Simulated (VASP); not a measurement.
# VClO (Pmmn) in VASP: relaxation of the atoms with PBEsol+U

Aim: the relaxation of the atoms of VClO with PBEsol+U.

All numbers are computed with VASP 6.6.1; they aren't measurements. Logs are shortened: lines on timing, memory, paths and dates and some standing lists are left out, and cuts for length are marked.

**1. The cell of the first run**

The structure is orthorhombic, space group Pmmn (No. 59). Conventional cell: a = 3.328 Å, b = 3.783 Å, c = 8.349 Å, α = 90.00°, β = 90.00°, γ = 90.00°. V (site symmetry mm2) has 4 O at 1.98 to 2.09 Å and 2 Cl at 2.38 Å within 2.6 Å. Within 3.1 Å of Cl (site symmetry mm2) lie 2 V at 2.38 Å and 1 O at 2.96 Å. O (site symmetry mm2) has 4 V at 1.98 to 2.09 Å and 4 O at 2.61 Å within 2.7 Å.

**2. Relaxation of the atoms, PBEsol+U, collinear spin, antiferromagnetic start**

Input file INCAR:

```
SYSTEM = VClO
PREC = Accurate ; ENCUT = 520
EDIFF = 1E-6 ; ISMEAR = 0
SIGMA = 0.01 ; LREAL = Auto
LASPH = .TRUE. ; NELM = 150
ALGO = Normal ; ISIF = 2
LWAVE = .FALSE. ; LCHARG = .FALSE.
ISPIN = 2 ; MAGMOM = 1.5 1.5 -1.5 -1.5 1.5 1.5 -1.5 -1.5 1.5 1.5 -1.5 -1.5 1.5 1.5 -1.5 -1.5 0 0 0 0 0 0 0 0 0 0 0 0 0 0 0 0 0 0 0 0 0 0 0 0 0 0 0 0 0 0 0 0
LORBIT = 11 ; LMAXMIX = 4
LDAU = .TRUE. ; LDAUTYPE = 2
LDAUL = 2 -1 -1 ; LDAUU = 2 0 0
LDAUJ = 0 0 0 ; LDAUPRINT = 1
GGA = PS ; IBRION = 2
NSW = 80 ; EDIFFG = -0.025
NCORE = 4
```

Input file KPOINTS:

```
Automatic mesh
0
G
  1 1 1
  0 0 0
```

Input file POSCAR:

```
VClO
1.0
    6.6569483600      7.5653300700      0.0000000000
   -6.6569483600      7.5653300700      0.0000000000
    0.0000000000      0.0000000000      8.3486129000
V Cl O
16 16 16
Direct
    0.1250000000      0.3750000000      0.1098370000
    0.3750000000      0.1250000000      0.1098370000
    0.1250000000      0.1250000000      0.8901630000
    0.3750000000      0.3750000000      0.8901630000
    0.1250000000      0.8750000000      0.1098370000
    0.3750000000      0.6250000000      0.1098370000
    0.1250000000      0.6250000000      0.8901630000
    0.3750000000      0.8750000000      0.8901630000
    0.6250000000      0.3750000000      0.1098370000
    0.8750000000      0.1250000000      0.1098370000
    0.6250000000      0.1250000000      0.8901630000
    0.8750000000      0.3750000000      0.8901630000
    0.6250000000      0.8750000000      0.1098370000
    0.8750000000      0.6250000000      0.1098370000
    0.6250000000      0.6250000000      0.8901630000
    0.8750000000      0.8750000000      0.8901630000
    0.0000000000      0.2500000000      0.6863950000
    0.2500000000      0.0000000000      0.6863950000
    0.0000000000      0.0000000000      0.3136050000
    0.2500000000      0.2500000000      0.3136050000
    0.0000000000      0.7500000000      0.6863950000
    0.2500000000      0.5000000000      0.6863950000
    0.0000000000      0.5000000000      0.3136050000
    0.2500000000      0.7500000000      0.3136050000
    0.5000000000      0.2500000000      0.6863950000
    0.7500000000      0.0000000000      0.6863950000
    0.5000000000      0.0000000000      0.3136050000
    0.7500000000      0.2500000000      0.3136050000
    0.5000000000      0.7500000000      0.6863950000
    0.7500000000      0.5000000000      0.6863950000
    0.5000000000      0.5000000000      0.3136050000
    0.7500000000      0.7500000000      0.3136050000
    0.0000000000      0.0000000000      0.9592430000
    0.2500000000      0.2500000000      0.9592430000
    0.0000000000      0.2500000000      0.0407570000
    0.2500000000      0.0000000000      0.0407570000
    0.0000000000      0.5000000000      0.9592430000
    0.2500000000      0.7500000000      0.9592430000
    0.0000000000      0.7500000000      0.0407570000
    0.2500000000      0.5000000000      0.0407570000
    0.5000000000      0.0000000000      0.9592430000
    0.7500000000      0.2500000000      0.9592430000
    0.5000000000      0.2500000000      0.0407570000
    0.7500000000      0.0000000000      0.0407570000
    0.5000000000      0.5000000000      0.9592430000
    0.7500000000      0.7500000000      0.9592430000
    0.5000000000      0.7500000000      0.0407570000
    0.7500000000      0.5000000000      0.0407570000
```

Potentials or basis: VASP PAW PBE potentials, release 64 (V_sv, Cl, O).

Run with:

```console
cat potpaw_PBE.64/V_sv/POTCAR potpaw_PBE.64/Cl/POTCAR potpaw_PBE.64/O/POTCAR > POTCAR
mpirun -np 8 vasp_gam > vasp.out
```

OUTCAR:

```text
SYSTEM = VClO
   PREC = Accurate
   ENCUT = 520
   EDIFF = 1E-6
   ISMEAR = 0
   LREAL = Auto
   LASPH = .TRUE.
   NELM = 150
   ISIF = 2
   ISPIN = 2
   LORBIT = 11
   GGA = PS
   IBRION = 2
   NSW = 80
   EDIFFG = -0.025

 ion  position               nearest neighbor table
   1  0.125  0.375  0.110-  35 1.98  40 1.98  37 2.09  34 2.09  20 2.38  23 2.38
   2  0.375  0.125  0.110-  36 1.98  43 1.98  41 2.09  34 2.09  20 2.38  27 2.38
   3  0.125  0.125  0.890-  33 1.98  34 1.98  35 2.09  36 2.09  17 2.38  18 2.38
   4  0.375  0.375  0.890-  34 1.98  45 1.98  43 2.09  40 2.09  22 2.38  25 2.38
   5  0.125  0.875  0.110-  36 1.98  39 1.98  38 2.09  33 2.09  19 2.38  24 2.38
   6  0.375  0.625  0.110-  40 1.98  47 1.98  45 2.09  38 2.09  24 2.38  31 2.38
[... 8 lines left out ...]
  15  0.625  0.625  0.890-  45 1.98  46 1.98  47 2.09  48 2.09  29 2.38  30 2.38
  16  0.875  0.875  0.890-  33 1.98  46 1.98  44 2.09  39 2.09  21 2.38  26 2.38
  17  0.000  0.250  0.686-   3 2.38  12 2.38
[... 17 lines left out ...]
  35  0.000  0.250  0.041-   1 1.98  10 1.98   3 2.09  12 2.09
  36  0.250  0.000  0.041-   2 1.98   5 1.98   3 2.09   8 2.09
  37  0.000  0.500  0.959-   7 1.98  12 1.98   1 2.09  14 2.09
  38  0.250  0.750  0.959-   7 1.98   8 1.98   5 2.09   6 2.09
[... 8 lines left out ...]
  47  0.500  0.750  0.041-   6 1.98  13 1.98   8 2.09  15 2.09
  48  0.750  0.500  0.041-   9 1.98  14 1.98  12 2.09  15 2.09

  LATTYP: Found a base centered orthorhombic cell.
 ALAT       =    13.3138967200
 B/A-ratio  =     1.1364561749
 C/A-ratio  =     0.6270600618

  Lattice vectors:

 A1 = (   6.6569483600,  -7.5653300700,   0.0000000000)
 A2 = (   6.6569483600,   7.5653300700,   0.0000000000)
 A3 = (   0.0000000000,   0.0000000000,   8.3486129000)

Analysis of symmetry for initial positions (statically):
=====================================================================
 Subroutine PRICEL returns following result:

  LATTYP: Found a simple orthorhombic cell.
 ALAT       =     3.3284741800
 B/A-ratio  =     1.1364561749
 C/A-ratio  =     2.5082402472
[... 12 lines left out ...]
 Subroutine GETGRP returns: Found  8 space group operations
 (whereof  4 operations were pure point group operations)
 out of a pool of  8 trial point group operations.

The static configuration has the point symmetry C_2v.
 The point group associated with its full space group is D_2h.

Analysis of symmetry for dynamics (positions and initial velocities):
=====================================================================
 Subroutine PRICEL returns following result:

  LATTYP: Found a simple orthorhombic cell.
 ALAT       =     3.3284741800
 B/A-ratio  =     1.1364561749
 C/A-ratio  =     2.5082402472
[... 12 lines left out ...]
 Subroutine GETGRP returns: Found  8 space group operations
 (whereof  4 operations were pure point group operations)
 out of a pool of  8 trial point group operations.

The dynamic configuration has the point symmetry C_2v.
 The point group associated with its full space group is D_2h.

Analysis of structural, dynamic, and magnetic symmetry:
=====================================================================
 Subroutine PRICEL returns following result:

  LATTYP: Found a simple orthorhombic cell.
 ALAT       =     3.3284741800
 B/A-ratio  =     1.1364561749
 C/A-ratio  =     2.5082402472
[... 12 lines left out ...]
 Subroutine GETGRP returns: Found  8 space group operations
 (whereof  4 operations were pure point group operations)
 out of a pool of  8 trial point group operations.

The overall configuration has the point symmetry C_2v.
 The point group associated with its full space group is D_2h.

 Subroutine INISYM returns: Found  8 space group operations
 (whereof  4 operations are pure point group operations),
 and found     8 'primitive' translations

[... 100 lines left out ...]
  Fermi-wavevector in a.u.,A,eV,Ry     =   1.294763  2.446747 22.808945  1.676410
  Thomas-Fermi vector in A             =   2.426325
   LORBIT       =     11    0 simple, 1 ext, 2 COOP (PROOUT), +10 PAW based schemes
 LDA+U is selected, type is set to LDAUTYPE =  2
   angular momentum for each species LDAUL =     2   -1   -1
   U (eV)           for each species LDAUU =   2.0  0.0  0.0
   J (eV)           for each species LDAUJ =   0.0  0.0  0.0
   GGA     = PS    functional components
   LHFCALC =     F    Hartree Fock is set to
   AEXX    =    0.0000 exact exchange contribution
   IVDW    =     0    specifies the selected vdW correction
   LEPSILON=     F    determine dielectric tensor
   LRPA    =     F    only Hartree local field effects (RPA)
 conjugate gradient relaxation of ions
 spin polarized calculation
 Gauss-broadening in eV      SIGMA  =   0.01
  energy-cutoff  :      520.00
  volume of cell :      840.91
 maximum number of plane-waves:     11340
 NGX is ok and might be reduce to    80
   NGX = 37   NGY = 37   NGZ = 31

--------------------------------------- Ionic step        1  -------------------------------------------

 number of electron     416.0000049 magnetization       0.0000000

 number of electron     416.0000049 magnetization      -0.0000000

 Free energy of the ion-electron system (eV)
  ---------------------------------------------------
  ext. energy  EPLUGINS =         0.00000000
  ---------------------------------------------------
  free energy    TOTEN  =      -334.77261067 eV

  energy without entropy =     -334.77261067  energy(sigma->0) =     -334.77261067

------------------------ aborting loop because EDIFF is reached ----------------------------------------

  FORCE on cell =-STRESS in cart. coord.  units (eV):
  Direction    XX          YY          ZZ          XY          YZ          ZX
  --------------------------------------------------------------------------------------
  -------------------------------------------------------------------------------------
  Total       -4.2832479     -0.8964273     -4.4182211      0.0000000      0.0000000      0.0000000
  in kB       -8.1608689     -1.7079623     -8.4180333      0.0000000      0.0000000      0.0000000
  external PRESSURE =      -6.0956215 kB  Pullay stress =       0.0000000 kB
[... 926 lines left out ...]
  o =  0.0437  v =  0.0000 -0.0000  0.9109 -0.0000 -0.4126  0.0000  0.0000  0.0000  0.0000  0.0000      0.0000  0.0000  0.0000  0.0000  0.0000  0.0000  0.0000  0.0000  0.0000  0.0000
  o =  0.0495  v =  1.0000  0.0000  0.0000  0.0000  0.0000  0.0000  0.0000  0.0000  0.0000  0.0000      0.0000  0.0000  0.0000  0.0000  0.0000  0.0000  0.0000  0.0000  0.0000  0.0000
  o =  0.0861  v =  0.0000 -1.0000 -0.0000  0.0000 -0.0000  0.0000  0.0000  0.0000  0.0000  0.0000      0.0000  0.0000  0.0000  0.0000  0.0000  0.0000  0.0000  0.0000  0.0000  0.0000
  o =  0.1129  v =  0.0000  0.0000  0.0000  0.0000  0.0000  0.0000  1.0000  0.0000 -0.0000  0.0000      0.0000  0.0000  0.0000  0.0000  0.0000  0.0000  0.0000  0.0000  0.0000  0.0000
  o =  0.1851  v =  0.0000  0.0000 -0.0000  1.0000 -0.0000  0.0000  0.0000  0.0000  0.0000  0.0000      0.0000  0.0000  0.0000  0.0000  0.0000  0.0000  0.0000  0.0000  0.0000  0.0000
  o =  0.1967  v =  0.0000 -0.0000  0.4126  0.0000  0.9109  0.0000  0.0000  0.0000  0.0000  0.0000      0.0000  0.0000  0.0000  0.0000  0.0000  0.0000  0.0000  0.0000  0.0000  0.0000
  o =  0.2181  v =  0.0000  0.0000  0.0000  0.0000  0.0000  0.0000 -0.0000 -0.0000 -1.0000 -0.0000      0.0000  0.0000  0.0000  0.0000  0.0000  0.0000  0.0000  0.0000  0.0000  0.0000
  o =  0.2430  v =  0.0000  0.0000  0.0000  0.0000  0.0000  0.0000  0.0000 -0.2845  0.0000 -0.9587      0.0000  0.0000  0.0000  0.0000  0.0000  0.0000  0.0000  0.0000  0.0000  0.0000
  o =  0.9014  v =  0.0000  0.0000  0.0000  0.0000  0.0000  0.0000 -0.0000 -0.9587 -0.0000  0.2845      0.0000  0.0000  0.0000  0.0000  0.0000  0.0000  0.0000  0.0000  0.0000  0.0000
  o =  0.9108  v =  0.0000  0.0000  0.0000  0.0000  0.0000  1.0000  0.0000  0.0000  0.0000  0.0000      0.0000  0.0000  0.0000  0.0000  0.0000  0.0000  0.0000  0.0000  0.0000  0.0000

 number of electron     416.0000008 magnetization       0.0000000

 Free energy of the ion-electron system (eV)
  ---------------------------------------------------
  ext. energy  EPLUGINS =         0.00000000
  ---------------------------------------------------
  free energy    TOTEN  =      -334.79623938 eV

  energy without entropy =     -334.79623938  energy(sigma->0) =     -334.79623938

 E-fermi :   3.6690     XC(G=0):  -9.5136

 val. band max:        3.4622773507   @ k =   0.0000   0.0000   0.0000
 cond. band min:       4.1055864516   @ k =   0.0000   0.0000   0.0000
 fundamental gap:      0.6433091009
 Fermi energy:         3.6690102996

 spin component 1

 k-point     1 :       0.0000    0.0000    0.0000
  band No.  band energies     occupation
      1     -61.7505      1.00000
      2     -61.7494      1.00000
      3     -61.7478      1.00000
      4     -61.7478      1.00000
      5     -61.7478      1.00000
      6     -61.7478      1.00000
[... 212 lines left out ...]
    219       5.4860      0.00000
    220       5.4860      0.00000
 Fermi energy:         3.6690102996

 spin component 2

 k-point     1 :       0.0000    0.0000    0.0000
  band No.  band energies     occupation
      1     -61.7505      1.00000
      2     -61.7494      1.00000
      3     -61.7478      1.00000
      4     -61.7478      1.00000
      5     -61.7478      1.00000
      6     -61.7478      1.00000
[... 212 lines left out ...]
    219       5.4860      0.00000
    220       5.4860      0.00000
 [bands above 220 left out]

------------------------ aborting loop because EDIFF is reached ----------------------------------------

  FORCE on cell =-STRESS in cart. coord.  units (eV):
  Direction    XX          YY          ZZ          XY          YZ          ZX
  --------------------------------------------------------------------------------------
  -------------------------------------------------------------------------------------
  Total       -2.1676713      3.2747709     -0.3189044      0.0000000      0.0000000      0.0000000
  in kB       -4.1300625      6.2394185     -0.6076084      0.0000000      0.0000000      0.0000000
  external PRESSURE =       0.5005826 kB  Pullay stress =       0.0000000 kB
[... 63 lines left out ...]
  FREE ENERGIE OF THE ION-ELECTRON SYSTEM (eV)
  ---------------------------------------------------
  free  energy   TOTEN  =      -334.7962393775 eV

  energy  without entropy=     -334.7962393775  energy(sigma->0) =     -334.79623938

 reached required accuracy - stopping structural energy minimisation

 total charge

# of ion       s       p       d       tot
------------------------------------------
    1        2.226   6.219   2.920  11.365
    2        2.226   6.219   2.920  11.365
    3        2.226   6.219   2.920  11.365
    4        2.226   6.219   2.920  11.365
    5        2.226   6.219   2.920  11.365
    6        2.226   6.219   2.920  11.365
[... 40 lines left out ...]
   47        1.552   3.502   0.000   5.054
   48        1.552   3.502   0.000   5.054
--------------------------------------------------
tot         85.907 211.908  46.718 344.532

 magnetization (x)

# of ion       s       p       d       tot
------------------------------------------
    1        0.013   0.013   1.820   1.845
    2        0.013   0.013   1.820   1.845
    3       -0.013  -0.013  -1.820  -1.845
    4       -0.013  -0.013  -1.820  -1.845
    5        0.013   0.013   1.820   1.845
    6        0.013   0.013   1.820   1.845
[... 40 lines left out ...]
   47       -0.002  -0.010   0.000  -0.011
   48       -0.002  -0.010   0.000  -0.011
--------------------------------------------------
tot          0.000   0.000   0.000   0.000
```

It took 9.7 min on 8 MPI ranks of Intel Xeon Platinum 8259CL at 2.50GHz (Skylake/Cascade Lake), shared host; peak memory 0.3 GiB.

What came out:

- Free energy: -334.7962 eV
- Energy gained by relaxing: 0.5 meV/atom
- Ionic steps: 6
- Pressure after relaxing: 0.1 GPa
- Largest force after relaxing: 0.008 eV/Å
- Band gap on the k mesh: 0.64 eV
- Net moment: 0.00 μB per cell
- Site moments: V +1.84, -1.84 (each value once); Cl +0.02, -0.02 (each value once); O +0.01, -0.01 (each value once) μB
- Valence electrons inside the program's atomic spheres: V 11.37; Cl 5.11; O 5.05

Forces in eV/Å, atoms in the order of the input:
```
V    0.000  0.000  0.001
V    0.000  0.000  0.001
V    0.000  0.000 -0.001
V    0.000  0.000 -0.001
V    0.000  0.000  0.001
V    0.000  0.000  0.001
V    0.000  0.000 -0.001
V    0.000  0.000 -0.001
V    0.000  0.000  0.001
V    0.000  0.000  0.001
V    0.000  0.000 -0.001
V    0.000  0.000 -0.001
V    0.000  0.000  0.001
V    0.000  0.000  0.001
V    0.000  0.000 -0.001
V    0.000  0.000 -0.001
Cl   0.000  0.000 -0.005
Cl   0.000  0.000 -0.005
Cl   0.000  0.000  0.005
Cl   0.000  0.000  0.005
Cl   0.000  0.000 -0.005
Cl   0.000  0.000 -0.005
Cl   0.000  0.000  0.005
Cl   0.000  0.000  0.005
Cl   0.000  0.000 -0.005
Cl   0.000  0.000 -0.005
Cl   0.000  0.000  0.005
Cl   0.000  0.000  0.005
Cl   0.000  0.000 -0.005
Cl   0.000  0.000 -0.005
Cl   0.000  0.000  0.005
Cl   0.000  0.000  0.005
O    0.000  0.000 -0.008
O    0.000  0.000 -0.008
O    0.000  0.000  0.008
O    0.000  0.000  0.008
O    0.000  0.000 -0.008
O    0.000  0.000 -0.008
O    0.000  0.000  0.008
O    0.000  0.000  0.008
O    0.000  0.000 -0.008
O    0.000  0.000 -0.008
O    0.000  0.000  0.008
O    0.000  0.000  0.008
O    0.000  0.000 -0.008
O    0.000  0.000 -0.008
O    0.000  0.000  0.008
O    0.000  0.000  0.008
```

The path:
| step | energy change (eV) | largest force (eV/Å) | pressure (GPa) |
| --- | --- | --- | --- |
| 1 | 0.0000 | 0.0835 | -0.61 |
| 2 | -0.0087 | 0.0721 | -0.48 |
| 3 | -0.0213 | 0.0528 | -0.07 |
| 4 | -0.0215 | 0.0628 | -0.01 |
| 5 | -0.0224 | 0.0448 | 0.10 |
| 6 | -0.0236 | 0.0082 | 0.05 |

Final structure:
```
V Cl O
1.0
     6.65695    7.56533    0.00000
    -6.65695    7.56533    0.00000
     0.00000    0.00000    8.34861
V Cl O
16 16 16
Direct
  0.12500 0.37500 0.10843
  0.37500 0.12500 0.10843
  0.12500 0.12500 0.89157
  0.37500 0.37500 0.89157
  0.12500 0.87500 0.10843
  0.37500 0.62500 0.10843
  0.12500 0.62500 0.89157
  0.37500 0.87500 0.89157
  0.62500 0.37500 0.10843
  0.87500 0.12500 0.10843
  0.62500 0.12500 0.89157
  0.87500 0.37500 0.89157
  0.62500 0.87500 0.10843
  0.87500 0.62500 0.10843
  0.62500 0.62500 0.89157
  0.87500 0.87500 0.89157
  0.00000 0.25000 0.68893
  0.25000 0.00000 0.68893
  0.00000 0.00000 0.31107
  0.25000 0.25000 0.31107
  0.00000 0.75000 0.68893
  0.25000 0.50000 0.68893
  0.00000 0.50000 0.31107
  0.25000 0.75000 0.31107
  0.50000 0.25000 0.68893
  0.75000 0.00000 0.68893
  0.50000 0.00000 0.31107
  0.75000 0.25000 0.31107
  0.50000 0.75000 0.68893
  0.75000 0.50000 0.68893
  0.50000 0.50000 0.31107
  0.75000 0.75000 0.31107
  0.00000 0.00000 0.95790
  0.25000 0.25000 0.95790
  0.00000 0.25000 0.04210
  0.25000 0.00000 0.04210
  0.00000 0.50000 0.95790
  0.25000 0.75000 0.95790
  0.00000 0.75000 0.04210
  0.25000 0.50000 0.04210
  0.50000 0.00000 0.95790
  0.75000 0.25000 0.95790
  0.50000 0.25000 0.04210
  0.75000 0.00000 0.04210
  0.50000 0.50000 0.95790
  0.75000 0.75000 0.95790
  0.50000 0.75000 0.04210
  0.75000 0.50000 0.04210
```

Eigenvalues of the final occupation matrices:
```tsv
site	spin	trace	eigenvalues
site 1 d	1	2.39	0.11 0.22 0.24 0.90 0.91
site 1 d	2	0.56	0.04 0.05 0.09 0.19 0.20
site 2 d	1	2.39	0.11 0.22 0.24 0.90 0.91
site 2 d	2	0.56	0.04 0.05 0.09 0.19 0.20
site 3 d	1	0.56	0.04 0.05 0.09 0.19 0.20
site 3 d	2	2.39	0.11 0.22 0.24 0.90 0.91
site 4 d	1	0.56	0.04 0.05 0.09 0.19 0.20
site 4 d	2	2.39	0.11 0.22 0.24 0.90 0.91
site 5 d	1	2.39	0.11 0.22 0.24 0.90 0.91
site 5 d	2	0.56	0.04 0.05 0.09 0.19 0.20
site 6 d	1	2.39	0.11 0.22 0.24 0.90 0.91
site 6 d	2	0.56	0.04 0.05 0.09 0.19 0.20
```

Caveat: the k points lie up to 0.75 Å⁻¹ apart; semilocal functionals underestimate gaps, and a narrow one can read as zero; the PAW data sets were made with another functional, which shifts forces and pressure a little; this functional lacks dispersion, which binds layers or chains, so the pressure and a relaxed spacing across them are unreliable. The state reached can hang on the start; a lower one may exist.
